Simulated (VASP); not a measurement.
# A VASP study of Mg (Magnesium) (PBE + D3(BJ)): structure first, properties next

Aim: relax Mg (Magnesium) with PBE + D3(BJ), compute its properties on that cell and hold them against experiment. The steps: relaxing cell and atoms (PBE + D3(BJ)), second relaxation, density, ELF and potential (PBE + D3(BJ)), bands along the symmetry lines (PBE + D3(BJ)), total and projected DOS (PBE + D3(BJ)), volume scan with PBE + D3(BJ), fit for PBE + D3(BJ), zone-centre phonons (PBE + D3(BJ)) and optical spectrum (PBE + D3(BJ)). The start is a cell from a database of measured crystal structures.

Program: VASP 6.6.1. Level of theory: PBE with D3(BJ); plane waves and PAW (Mg). Results are calculated unless marked as measured.

**Measured values to reproduce.**

“Theoretical and Experimental Research of Hydrogen Solid Solution in Mg and Mg-Al System” (2022, pmc:8911465) quotes from earlier work for Mg, hcp (bulk crystal): lattice constant c (c, literature experimental value) 5.213 Å [literature experimental value quoted for comparison; measurement temperature not stated].

This is a report of a sequence of runs, with most program output left out.

**1. Starting point**

Before any relaxation, the start is as follows. It takes space group P6_3/mmc (No. 194, hexagonal). Conventional cell: a = 3.209 Å, b = 3.209 Å, c = 5.210 Å, α = 90.00°, β = 90.00°, γ = 120.00°. Mg has 12 Mg at 3.20 to 3.21 Å nearest.

**2. Relaxing cell and atoms (PBE + D3(BJ))**

The start need not lie at this functional's minimum. ISIF = 3 frees volume, shape and positions, and EDIFFG sets the threshold on forces and stress at which the search stops. PBE, the usual starting point, adds the gradient of the density. A dispersion term adds the long-range attraction that semilocal functionals lack. D3 with Becke-Johnson damping keeps a finite attraction at short range.

Input file INCAR:

```
SYSTEM = Mg
PREC = Accurate
ENCUT = 400
EDIFF = 1E-06
NELM = 100
ISMEAR = 1
SIGMA = 0.2
LREAL = .FALSE.
ALGO = Normal
GGA = PE
IVDW = 12
NBANDS = 8
LORBIT = 11
LWAVE = .FALSE.
LCHARG = .FALSE.
KPAR = 2
IBRION = 2
NSW = 60
ISIF = 3
EDIFFG = -0.01
```

Input file POSCAR:

```
Mg
1.0
    3.2093000000      0.0000000000      0.0000000000
   -1.6046500000      2.7793353284      0.0000000000
    0.0000000000      0.0000000000      5.2103000000
Mg
2
Direct
    0.3333333333      0.6666666667      0.2500000000
    0.6666666667      0.3333333333      0.7500000000
```

Input file KPOINTS:

```
Automatic mesh
0
Gamma
10 10 5
0 0 0
```

PAW data sets: Mg (PBE family, release 64).

Command:

```console
mpirun -np 2 vasp_std
```

Wall time 6.6 s (2 MPI ranks of Intel Xeon 6975P-C (Granite Rapids), shared host); peak memory 0.3 GiB; 12 s of CPU time.

The k-mesh is coarse for a metal. Dispersion corrections of this kind ignore metallic screening and tend to overbind metals. The run keeps the 24 symmetry operations of its start, so it cannot find a distortion of lower symmetry.

Step by step:

| step | energy less that of the first step (eV) | largest force (eV/Å) | pressure (GPa) | volume (Å³) |
| --- | --- | --- | --- | --- |
| 1 | 0.0000 | 0.0000 | -2.41 | 46.47 |
| 2 | -0.0250 | 0.0000 | -0.68 | 44.16 |
| 3 | -0.0273 | 0.0000 | 0.07 | 43.32 |
| 4 | -0.0273 | 0.0000 | 0.13 | 43.26 |
| 5 | -0.0284 | 0.0000 | 0.12 | 43.28 |
| 6 | -0.0291 | 0.0000 | 0.11 | 43.32 |
| 7 | -0.0292 | 0.0000 | -0.01 | 43.45 |

| conventional cell, symmetrised | before | after | change |
| --- | --- | --- | --- |
| a (Å) | 3.209 | 3.107 | -3.2 % |
| b (Å) | 3.209 | 3.107 | -3.2 % |
| c (Å) | 5.210 | 5.196 | -0.3 % |
| volume (Å³/atom) | 23.24 | 21.73 | -6.5 % |

The relaxed structure:

```
Mg
1.0
     3.10739    0.00000    0.00000
    -1.55370    2.69108    0.00000
     0.00000    0.00000    5.19601
Mg
2
Direct
  0.33333 0.66667 0.25000
  0.66667 0.33333 0.75000
```

This step gave:

```yaml
electrons: 4
bands: 8
irreducible_k_points: 42
symmetry_operations: 24
free_energy_toten: -3.592 eV
energy_at_zero_smearing: -3.591 eV
fermi_energy: 2.982 eV
pressure: -0.01009 GPa
metallic: yes
scf_cycles_over_all_ionic_steps: 33
```

It ends with forces that vanish by symmetry and a pressure of -0.01 GPa. The volume lies -6.5 % from that of the database's start, which holds the thermal and zero-point expansion of its experiment.

**3. Second relaxation**

The basis stayed that of the start cell while the cell moved. A rerun from the cell reached resets it; the error of the finite cutoff stays.

INCAR is that of step 2.

Input file POSCAR:

```
Mg
1.0
    3.1073943345      0.0000000000      0.0000000000
   -1.5536971672      2.6910824333      0.0000000000
    0.0000000000      0.0000000000      5.1960078303
Mg
2
Direct
    0.3333333333      0.6666666667      0.2500000000
    0.6666666667      0.3333333333      0.7500000000
```

KPOINTS is that of step 2.

Command:

```console
mpirun -np 2 vasp_std
```

Wall time 2.2 s (2 MPI ranks); peak memory 0.27 GiB; 3.5 s of CPU time.

Little changed from the start: no atom moved by 0.005 Å and no cell edge by 0.1 %.

This step gave:

* pressure: -0.01004 GPa
* SCF cycles over all ionic steps: 9

It ends with forces that vanish by symmetry and a pressure of -0.01 GPa. The volume moved by under 0.01 %: the run met its threshold at the first step.

**4. Density, ELF and potential (PBE + D3(BJ))**

A single point on the relaxed cell gives a clean self-consistent state, with density, ELF and potential written out.

INCAR, as its differences from that of step 3:

```diff
@@ -14,7 +14,5 @@
 LWAVE = .FALSE.
-LCHARG = .FALSE.
-KPAR = 2
-IBRION = 2
-NSW = 60
-ISIF = 3
-EDIFFG = -0.01
+LCHARG = .TRUE.
+ISIF = 2
+LELF = .TRUE.
+LVHAR = .TRUE.
```

POSCAR is that of step 3.

KPOINTS is that of step 3.

Command:

```console
mpirun -np 2 vasp_std
```

The job ended after 2.2 s (2 MPI ranks; peak memory 0.24 GiB; 3.4 s of CPU time).

This step gave:

```yaml
scf_cycles: 9
```

Valence electrons inside each PAW sphere by angular momentum. Sphere charges, by row:

| atom | s (e) | p (e) | d (e) | tot (e) |
| --- | --- | --- | --- | --- |
| Mg1 | 0.213 | 0.136 | 0.013 | 0.361 |
| Mg2 | 0.213 | 0.136 | 0.013 | 0.361 |

Electrostatic potential energy in the ac plane at fractional y = 0.333, with atoms of Mg within 0.2 Å of it. With pseudopotentials it is smooth inside the atoms' cores, unlike the true potential.

Ten even steps from '0' (-24 eV) to '9' (2 eV):
```
9999999988778889
9999998876556778
8999998653223467
8999987521001246
7899986310000125
7899875200000024
7899875200000024
7899986310000125
8999987521001246
8999998653223467
9999998876556778
9999999988778889
9999999999999999
9999999999999999
9988999999999999
8888889999999999
8777778999999998
7666678899999998
7655667899999988
7655667899999988
7666678899999998
8777778999999998
8888889999999999
9988999999999999
9999999999999999
9999999999999999
```
Columns run along a (3.1 Å; values clipped at the 3rd and 97th percentile), rows up along c (5.2 Å). Atoms in or near the plane, at fractional coordinates: Mg at (0.67, 0.75).

ELF in the ac plane at fractional y = 0.333, with atoms of Mg within 0.2 Å of it. It is the smooth field of the valence electrons, not physical close to the nuclei.

Ten even steps from '_' (0.00) to '@' (0.72):
```
################################
################**++++++++****##
##############**==--::::--==++**
##%%%%%%%%##**==::..____..::==**
##%%%%%%%%##**--..________..--++
##%%%%%%%%##++--..__________::++
##%%%%%%%%##++--..__________::++
##%%%%%%%%##**--..________..--++
##%%%%%%%%##**==::..____..::==**
##############**==--::::--==++**
################**++++++++****##
################################
##################%%%%%%%%######
####****########%%%%%%%%%%%%%%##
####******####%%%%%%%%%%%%%%%%##
##********####%%%%@@@@@@@@%%%%%%
##****++**##%%%%@@@@@@@@@@@@%%%%
##**++++++**%%%%@@@@@@@@@@@@@@%%
##**++++++**%%%%@@@@@@@@@@@@@@%%
##**++++++**%%%%@@@@@@@@@@@@@@%%
##**++++++**%%%%@@@@@@@@@@@@@@%%
##****++**##%%%%@@@@@@@@@@@@%%%%
##********####%%%%@@@@@@@@%%%%%%
####******####%%%%%%%%%%%%%%%%##
####****########%%%%%%%%%%%%%%##
##################%%%%%%%%######
```
Columns run along a (3.1 Å), rows up along c (5.2 Å). Atoms in or near the plane, at fractional coordinates: Mg at (0.67, 0.75).

Valence density in the ac plane at fractional y = 0.333, with atoms of Mg within 0.2 Å of it. It is the smooth field of the valence electrons, not physical close to the nuclei.

Values in e/Å³, 23 rows by 16 columns, each cell a mean:
```
0.10 0.09 0.09 0.09 0.09 0.10 0.10 0.10 0.10 0.10 0.09 0.09 0.10 0.10 0.10 0.10
0.10 0.10 0.10 0.10 0.10 0.10 0.10 0.09 0.09 0.08 0.08 0.08 0.08 0.09 0.09 0.10
0.10 0.10 0.10 0.10 0.10 0.10 0.09 0.09 0.07 0.06 0.05 0.05 0.06 0.07 0.08 0.09
0.10 0.10 0.10 0.10 0.10 0.10 0.09 0.07 0.06 0.04 0.04 0.04 0.04 0.05 0.07 0.09
0.10 0.10 0.11 0.11 0.11 0.10 0.09 0.07 0.05 0.03 0.03 0.03 0.03 0.04 0.06 0.08
0.10 0.10 0.11 0.11 0.11 0.10 0.09 0.06 0.04 0.03 0.02 0.02 0.03 0.04 0.06 0.08
0.10 0.10 0.11 0.11 0.10 0.10 0.09 0.07 0.05 0.04 0.03 0.03 0.03 0.04 0.06 0.08
0.10 0.10 0.10 0.10 0.10 0.10 0.09 0.08 0.06 0.05 0.04 0.04 0.05 0.06 0.07 0.09
0.10 0.10 0.10 0.10 0.10 0.10 0.10 0.09 0.08 0.07 0.06 0.06 0.07 0.08 0.09 0.09
0.10 0.10 0.09 0.09 0.10 0.10 0.10 0.10 0.09 0.09 0.09 0.09 0.09 0.09 0.10 0.10
0.10 0.09 0.09 0.09 0.09 0.10 0.10 0.10 0.10 0.10 0.10 0.10 0.10 0.10 0.10 0.10
0.10 0.09 0.09 0.09 0.09 0.09 0.10 0.10 0.10 0.10 0.10 0.10 0.10 0.10 0.10 0.10
0.10 0.09 0.09 0.09 0.09 0.10 0.10 0.10 0.10 0.10 0.10 0.10 0.10 0.10 0.10 0.10
0.10 0.09 0.09 0.09 0.09 0.10 0.10 0.10 0.10 0.11 0.11 0.11 0.11 0.11 0.10 0.10
0.10 0.09 0.09 0.09 0.09 0.10 0.10 0.11 0.11 0.11 0.11 0.11 0.11 0.11 0.11 0.10
0.10 0.09 0.08 0.08 0.09 0.09 0.10 0.11 0.11 0.11 0.11 0.11 0.11 0.11 0.11 0.10
0.10 0.09 0.08 0.08 0.08 0.09 0.10 0.11 0.11 0.11 0.11 0.11 0.11 0.11 0.11 0.11
0.10 0.09 0.08 0.08 0.09 0.09 0.10 0.11 0.11 0.11 0.11 0.11 0.11 0.11 0.11 0.10
0.10 0.09 0.09 0.09 0.09 0.09 0.10 0.11 0.11 0.11 0.11 0.11 0.11 0.11 0.11 0.10
0.10 0.09 0.09 0.09 0.09 0.10 0.10 0.10 0.11 0.11 0.11 0.11 0.11 0.11 0.11 0.10
0.10 0.09 0.09 0.09 0.09 0.10 0.10 0.10 0.10 0.11 0.11 0.11 0.11 0.10 0.10 0.10
0.10 0.09 0.09 0.09 0.09 0.10 0.10 0.10 0.10 0.10 0.10 0.10 0.10 0.10 0.10 0.10
0.10 0.09 0.09 0.09 0.09 0.09 0.10 0.10 0.10 0.10 0.10 0.10 0.10 0.10 0.10 0.10
```
Columns run along a (3.1 Å), rows up along c (5.2 Å). Atoms in or near the plane, at fractional coordinates: Mg at (0.67, 0.75).

In this run the pressure is -0.01 GPa, small enough to go on.

**5. Bands along the symmetry lines (PBE + D3(BJ))**

Levels along the symmetry lines show where the bands peak and cross; KPOINTS_OPT computes them in the converged potential.

Input file INCAR:

```
SYSTEM = Mg
PREC = Accurate
ENCUT = 400
EDIFF = 1E-06
NELM = 100
ISMEAR = 1
SIGMA = 0.2
LREAL = .FALSE.
ALGO = Normal
GGA = PE
IVDW = 12
NBANDS = 14
LORBIT = 11
LWAVE = .FALSE.
LCHARG = .FALSE.
KPAR = 2
```

POSCAR is that of step 4.

KPOINTS is that of step 4.

Input file KPOINTS_OPT:

```
Line mode
16
Line-mode
Reciprocal
  0.00000000   0.00000000   0.00000000 GAMMA
  0.50000000   0.00000000   0.00000000 M

  0.50000000   0.00000000   0.00000000 M
  0.33333333   0.33333333   0.00000000 K

  0.33333333   0.33333333   0.00000000 K
  0.00000000   0.00000000   0.00000000 GAMMA

  0.00000000   0.00000000   0.00000000 GAMMA
  0.00000000   0.00000000   0.50000000 A

  0.00000000   0.00000000   0.50000000 A
  0.50000000   0.00000000   0.50000000 L

  0.50000000   0.00000000   0.50000000 L
  0.33333333   0.33333333   0.50000000 H

  0.33333333   0.33333333   0.50000000 H
  0.00000000   0.00000000   0.50000000 A

  0.50000000   0.00000000   0.50000000 L
  0.50000000   0.00000000   0.00000000 M

  0.33333333   0.33333333   0.00000000 K
  0.33333333   0.33333333   0.50000000 H
```

Command:

```console
mpirun -np 2 vasp_std
```

Run time: 6.6 s. Hardware: 2 MPI ranks; peak memory 0.3 GiB; 12 s of CPU time.

This step gave:

| Item | Value |
| --- | --- |
| bands | 14 |
| pressure | -0.009906 GPa |

Electronic bands along the path, in eV, zero at the Fermi level; # counts the bands kept:

| point | #1 | #2 | #3 | #4 | #5 | #6 |
| --- | --- | --- | --- | --- | --- | --- |
| Γ | -7.23 | -1.98 | -1.57 | 11.53 | 11.53 | 11.83 |
| 0.53 of the way | -5.76 | -0.63 | -0.19 | 3.64 | 7.95 | 8.31 |
| M | -2.22 | -2.12 | 2.65 | 2.93 | 3.19 | 3.67 |
| 0.47 of the way | -1.87 | -1.76 | 2.80 | 2.99 | 3.28 | 3.49 |
| K | -0.65 | -0.52 | -0.52 | 4.20 | 4.20 | 4.23 |
| 0.47 of the way | -5.27 | -0.18 | 0.24 | 3.78 | 4.37 | 8.48 |
| Γ | -7.23 | -1.98 | -1.57 | 11.53 | 11.53 | 11.83 |
| 0.53 of the way | -6.83 | -4.27 | 1.40 | 8.40 | 11.81 | 11.81 |
| A | -5.84 | -5.84 | 4.69 | 4.69 | 12.25 | 12.25 |
| 0.47 of the way | -4.73 | -4.73 | 5.18 | 5.18 | 6.26 | 6.26 |
| L | -1.18 | -1.18 | -0.43 | -0.43 | 8.12 | 8.12 |
| 0.47 of the way | -0.84 | -0.84 | -0.08 | -0.08 | 4.78 | 4.78 |
| H | 0.21 | 0.21 | 0.63 | 0.63 | 1.76 | 1.76 |
| 0.47 of the way | -3.91 | -3.91 | 4.75 | 4.75 | 5.28 | 5.28 |
| A | -5.84 | -5.84 | 4.69 | 4.69 | 12.25 | 12.25 |
| jump to L | -1.18 | -1.18 | -0.43 | -0.43 | 8.12 | 8.12 |
| 0.47 of the way | -1.86 | -1.76 | 0.69 | 0.81 | 5.98 | 6.09 |
| M | -2.22 | -2.12 | 2.65 | 2.93 | 3.19 | 3.67 |
| jump to K | -0.65 | -0.52 | -0.52 | 4.20 | 4.20 | 4.23 |
| 0.53 of the way | -0.29 | -0.21 | -0.21 | 2.11 | 2.69 | 2.69 |
| H | 0.21 | 0.21 | 0.63 | 0.63 | 1.76 | 1.76 |

There is no gap at this level.

Of the bands kept, 4 cross the Fermi level on this path.

**6. Total and projected DOS (PBE + D3(BJ))**

Here the states are counted by energy and projected on the atoms. The mesh is finer than in the run before.

INCAR, as its differences from that of step 5:

```diff
@@ -5,3 +5,3 @@
 NELM = 100
-ISMEAR = 1
+ISMEAR = -5
 SIGMA = 0.2
@@ -16 +16,2 @@
 KPAR = 2
+NEDOS = 2001
```

POSCAR is that of step 5.

Input file KPOINTS:

```
Automatic mesh
0
Gamma
15 15 8
0 0 0
```

Command:

```console
mpirun -np 2 vasp_std
```

It took 7.4 s on 2 MPI ranks; peak memory 0.34 GiB.

With tetrahedra the forces and stress of a metal are not exact derivatives of the energy.

This step gave:

```yaml
scf_cycles: 10
irreducible_k_points: 135
free_energy_toten: -3.590 eV
fermi_energy: 2.927 eV
pressure: -0.2359 GPa
dos_at_the_fermi_level: 0.6603 states/eV/cell
```

The density of states has structure finer than the step of the table below, so its rows give means over 0.5 eV, whole bins alone (the curve runs from -9.16 to 7.91 eV). Peaks (eV: height): total 0.90: 1.16, 2.67: 1.12, 3.68: 1.26, 7.53: 1.31; Mg p -1.19: 0.0979, 0.90: 0.103, 2.73: 0.104, 3.68: 0.13; Mg s 0.71: 0.0851, 2.48: 0.0773, 3.61: 0.0842, 6.58: 0.0887.

States under -9.2 eV and over 7.9 eV are left out. Table of density of states by energy, zero at the Fermi level; means over each step; values in states/eV/cell:

| energy (eV) | total | Mg p | Mg s | Mg d |
| --- | --- | --- | --- | --- |
| -7.5 | 0 | 0 | 0 | 0 |
| -7.0 | 0.0946 | 4.5e-4 | 0.0171 | 0 |
| -6.5 | 0.235 | 0.00277 | 0.0407 | 0 |
| -6.0 | 0.318 | 0.00625 | 0.0525 | 0 |
| -5.5 | 0.385 | 0.0106 | 0.0603 | 5.0e-6 |
| -5.0 | 0.443 | 0.0156 | 0.0656 | 8.7e-4 |
| -4.5 | 0.496 | 0.0212 | 0.0691 | 0.001 |
| -4.0 | 0.546 | 0.0274 | 0.0713 | 0.00167 |
| -3.5 | 0.592 | 0.0343 | 0.0717 | 0.00231 |
| -3.0 | 0.641 | 0.0423 | 0.0708 | 0.00317 |
| -2.5 | 0.724 | 0.0554 | 0.0689 | 0.00430 |
| -2.0 | 0.726 | 0.0631 | 0.0583 | 0.00505 |
| -1.5 | 0.815 | 0.0775 | 0.0567 | 0.00695 |
| -1.0 | 0.900 | 0.0915 | 0.0556 | 0.00945 |
| -0.5 | 0.721 | 0.0747 | 0.0421 | 0.00973 |
| 0.0 | 0.694 | 0.0635 | 0.0510 | 0.0130 |
| 0.5 | 0.794 | 0.0619 | 0.0713 | 0.0192 |
| 1.0 | 1.09 | 0.0977 | 0.0743 | 0.0291 |
| 1.5 | 0.931 | 0.0883 | 0.0537 | 0.0275 |
| 2.0 | 0.868 | 0.0814 | 0.0529 | 0.0283 |
| 2.5 | 1.08 | 0.0992 | 0.0758 | 0.0375 |
| 3.0 | 0.959 | 0.0912 | 0.0647 | 0.0352 |
| 3.5 | 1.08 | 0.108 | 0.0751 | 0.0408 |
| 4.0 | 1.08 | 0.109 | 0.0625 | 0.0484 |
| 4.5 | 1.07 | 0.106 | 0.0545 | 0.0541 |
| 5.0 | 1.07 | 0.105 | 0.0537 | 0.0590 |
| 5.5 | 1.03 | 0.0988 | 0.0541 | 0.0617 |
| 6.0 | 1.12 | 0.103 | 0.0763 | 0.0675 |
| 6.5 | 1.18 | 0.112 | 0.0871 | 0.0724 |
| 7.0 | 1.22 | 0.124 | 0.0860 | 0.0765 |
| 7.5 | 1.28 | 0.142 | 0.0831 | 0.0800 |

The finer mesh and the other smearing move the Fermi level by -0.05 eV from the 10×10×5 run, one measure of the sampling error in the zero of the bands above.

**7. Volume scan with PBE + D3(BJ)**

An equation of state needs energies on both sides of the minimum, all on one mesh and cutoff.

Input file INCAR:

```
SYSTEM = Mg
PREC = Accurate
ENCUT = 400
EDIFF = 1E-06
NELM = 100
ISMEAR = 1
SIGMA = 0.2
LREAL = .FALSE.
ALGO = Normal
GGA = PE
IVDW = 12
NBANDS = 8
LORBIT = 11
LWAVE = .FALSE.
LCHARG = .FALSE.
KPAR = 2
ISIF = 2
```

Input file POSCAR:

```
Mg
1.0
    3.0439603244      0.0000000000      0.0000000000
   -1.5219801621      2.6361469691      0.0000000000
    0.0000000000      0.0000000000      5.0899370913
Mg
2
Direct
    0.3333333333      0.6666666667      0.2500000000
    0.6666666667      0.3333333333      0.7500000000
```

Input file KPOINTS:

```
Automatic mesh
0
Gamma
10 10 5
0 0 0
```

Command:

```console
mpirun -np 2 vasp_std
```

Run time: 2 s. Hardware: 2 MPI ranks; peak memory 0.27 GiB.

The scan keeps the cell's shape and the fractional positions fixed.

Numbers from this step:

| Quantity | Value |
| --- | --- |
| SCF cycles | 9 |
| bands | 8 |
| irreducible k-points | 42 |
| free energy (TOTEN) | -3.570 eV |
| Fermi energy | 3.336 eV |
| pressure | 2.803 GPa |

The pressure here is 2.80 GPa.

**8. Volume scan with PBE + D3(BJ) (run 2)**

INCAR is that of step 7.

Input file POSCAR:

```
Mg
1.0
    3.0653973710      0.0000000000      0.0000000000
   -1.5326986854      2.6547119960      0.0000000000
    0.0000000000      0.0000000000      5.1257828998
Mg
2
Direct
    0.3333333333      0.6666666667      0.2500000000
    0.6666666667      0.3333333333      0.7500000000
```

KPOINTS is that of step 7.

Command:

```console
mpirun -np 2 vasp_std
```

Wall time 2.2 s (2 MPI ranks); peak memory 0.26 GiB; 3.2 s of CPU time.

This step gave:

* free energy (TOTEN): -3.582 eV
* energy at zero smearing: -3.582 eV
* Fermi energy: 3.213 eV
* pressure: 1.770 GPa

The pressure falls from 2.80 to 1.77 GPa.

The run ends at a pressure of 1.77 GPa.

**9. Volume scan with PBE + D3(BJ) (run 3)**

INCAR is that of step 8.

Input file POSCAR:

```
Mg
1.0
    3.0865387106      0.0000000000      0.0000000000
   -1.5432693552      2.6730209332      0.0000000000
    0.0000000000      0.0000000000      5.1611342438
Mg
2
Direct
    0.3333333333      0.6666666667      0.2500000000
    0.6666666667      0.3333333333      0.7500000000
```

KPOINTS is that of step 8.

Command:

```console
mpirun -np 2 vasp_std
```

Wall time 2 s (2 MPI ranks); peak memory 0.26 GiB.

The pressure falls from 1.77 to 0.84 GPa.

The run ends at a pressure of 0.84 GPa.

**10. Volume scan with PBE + D3(BJ) (run 4)**

INCAR is that of step 9.

Input file POSCAR:

```
Mg
1.0
    3.1073943345      0.0000000000      0.0000000000
   -1.5536971672      2.6910824333      0.0000000000
    0.0000000000      0.0000000000      5.1960078303
Mg
2
Direct
    0.3333333333      0.6666666667      0.2500000000
    0.6666666667      0.3333333333      0.7500000000
```

KPOINTS is that of step 9.

Command:

```console
mpirun -np 2 vasp_std
```

The job ended after 2.2 s (2 MPI ranks; peak memory 0.27 GiB; 3.3 s of CPU time).

The pressure falls from 0.84 to -0.01 GPa.

The run ends at a pressure of -0.01 GPa.

**11. Volume scan with PBE + D3(BJ) (run 5)**

INCAR is that of step 10.

Input file POSCAR:

```
Mg
1.0
    3.1279737047      0.0000000000      0.0000000000
   -1.5639868523      2.7089046907      0.0000000000
    0.0000000000      0.0000000000      5.2304194810
Mg
2
Direct
    0.3333333333      0.6666666667      0.2500000000
    0.6666666667      0.3333333333      0.7500000000
```

KPOINTS is that of step 10.

Command:

```console
mpirun -np 2 vasp_std
```

The job ended after 2.2 s (2 MPI ranks; peak memory 0.26 GiB; 3.4 s of CPU time).

The pressure falls from -0.01 to -0.78 GPa.

The run ends at a pressure of -0.78 GPa.

**12. Volume scan with PBE + D3(BJ) (run 6)**

INCAR is that of step 11.

Input file POSCAR:

```
Mg
1.0
    3.1482857914      0.0000000000      0.0000000000
   -1.5741428956      2.7264954738      0.0000000000
    0.0000000000      0.0000000000      5.2643841956
Mg
2
Direct
    0.3333333333      0.6666666667      0.2500000000
    0.6666666667      0.3333333333      0.7500000000
```

KPOINTS is that of step 11.

Command:

```console
mpirun -np 2 vasp_std
```

Elapsed: 2.4 s, on 2 MPI ranks; peak memory 0.28 GiB; 3.7 s of CPU time.

The pressure falls from -0.78 to -1.47 GPa.

The run ends at a pressure of -1.47 GPa.

**13. Volume scan with PBE + D3(BJ) (run 7)**

A prediction first. A parabola through the 6 pressures of evenly scaled cells so far, P = -0.01 -40.3 t +83 t² GPa with t = ln(V/V₁) and V₁ the volume at scale 1, gives -2.08 GPa at t = +0.0583.

INCAR is that of step 12.

Input file POSCAR:

```
Mg
1.0
    3.1683391078      0.0000000000      0.0000000000
   -1.5841695538      2.7438621552      0.0000000000
    0.0000000000      0.0000000000      5.2979162092
Mg
2
Direct
    0.3333333333      0.6666666667      0.2500000000
    0.6666666667      0.3333333333      0.7500000000
```

KPOINTS is that of step 12.

Command:

```console
mpirun -np 2 vasp_std
```

Run time: 2.2 s. Hardware: 2 MPI ranks; peak memory 0.29 GiB; 3.6 s of CPU time.

The pressure falls from -1.47 to -2.09 GPa. The parabola predicted -2.08 GPa, +0.01 GPa off.

(Continued in part 2 of 2.)

[Lines on the potential files, build, host, timing and source positions are cut from VASP's logs without a mark.]

[Logs are printed without paths, hosts, clocks, repeated set-up lines and the standing remarks that a program may print on its own settings, such as how far it seeks lower states.]

[Hosts, paths, dates, database ids (printed as entryN), source tags and the programs' standing remarks are cut or masked in the printed files.]

[A measured line is paired with the nearest computed mode of its activity, which favours agreement.]

[In band tables of VASP the shares of atoms and orbitals are scaled to a sum of 1 inside the atoms' spheres.]
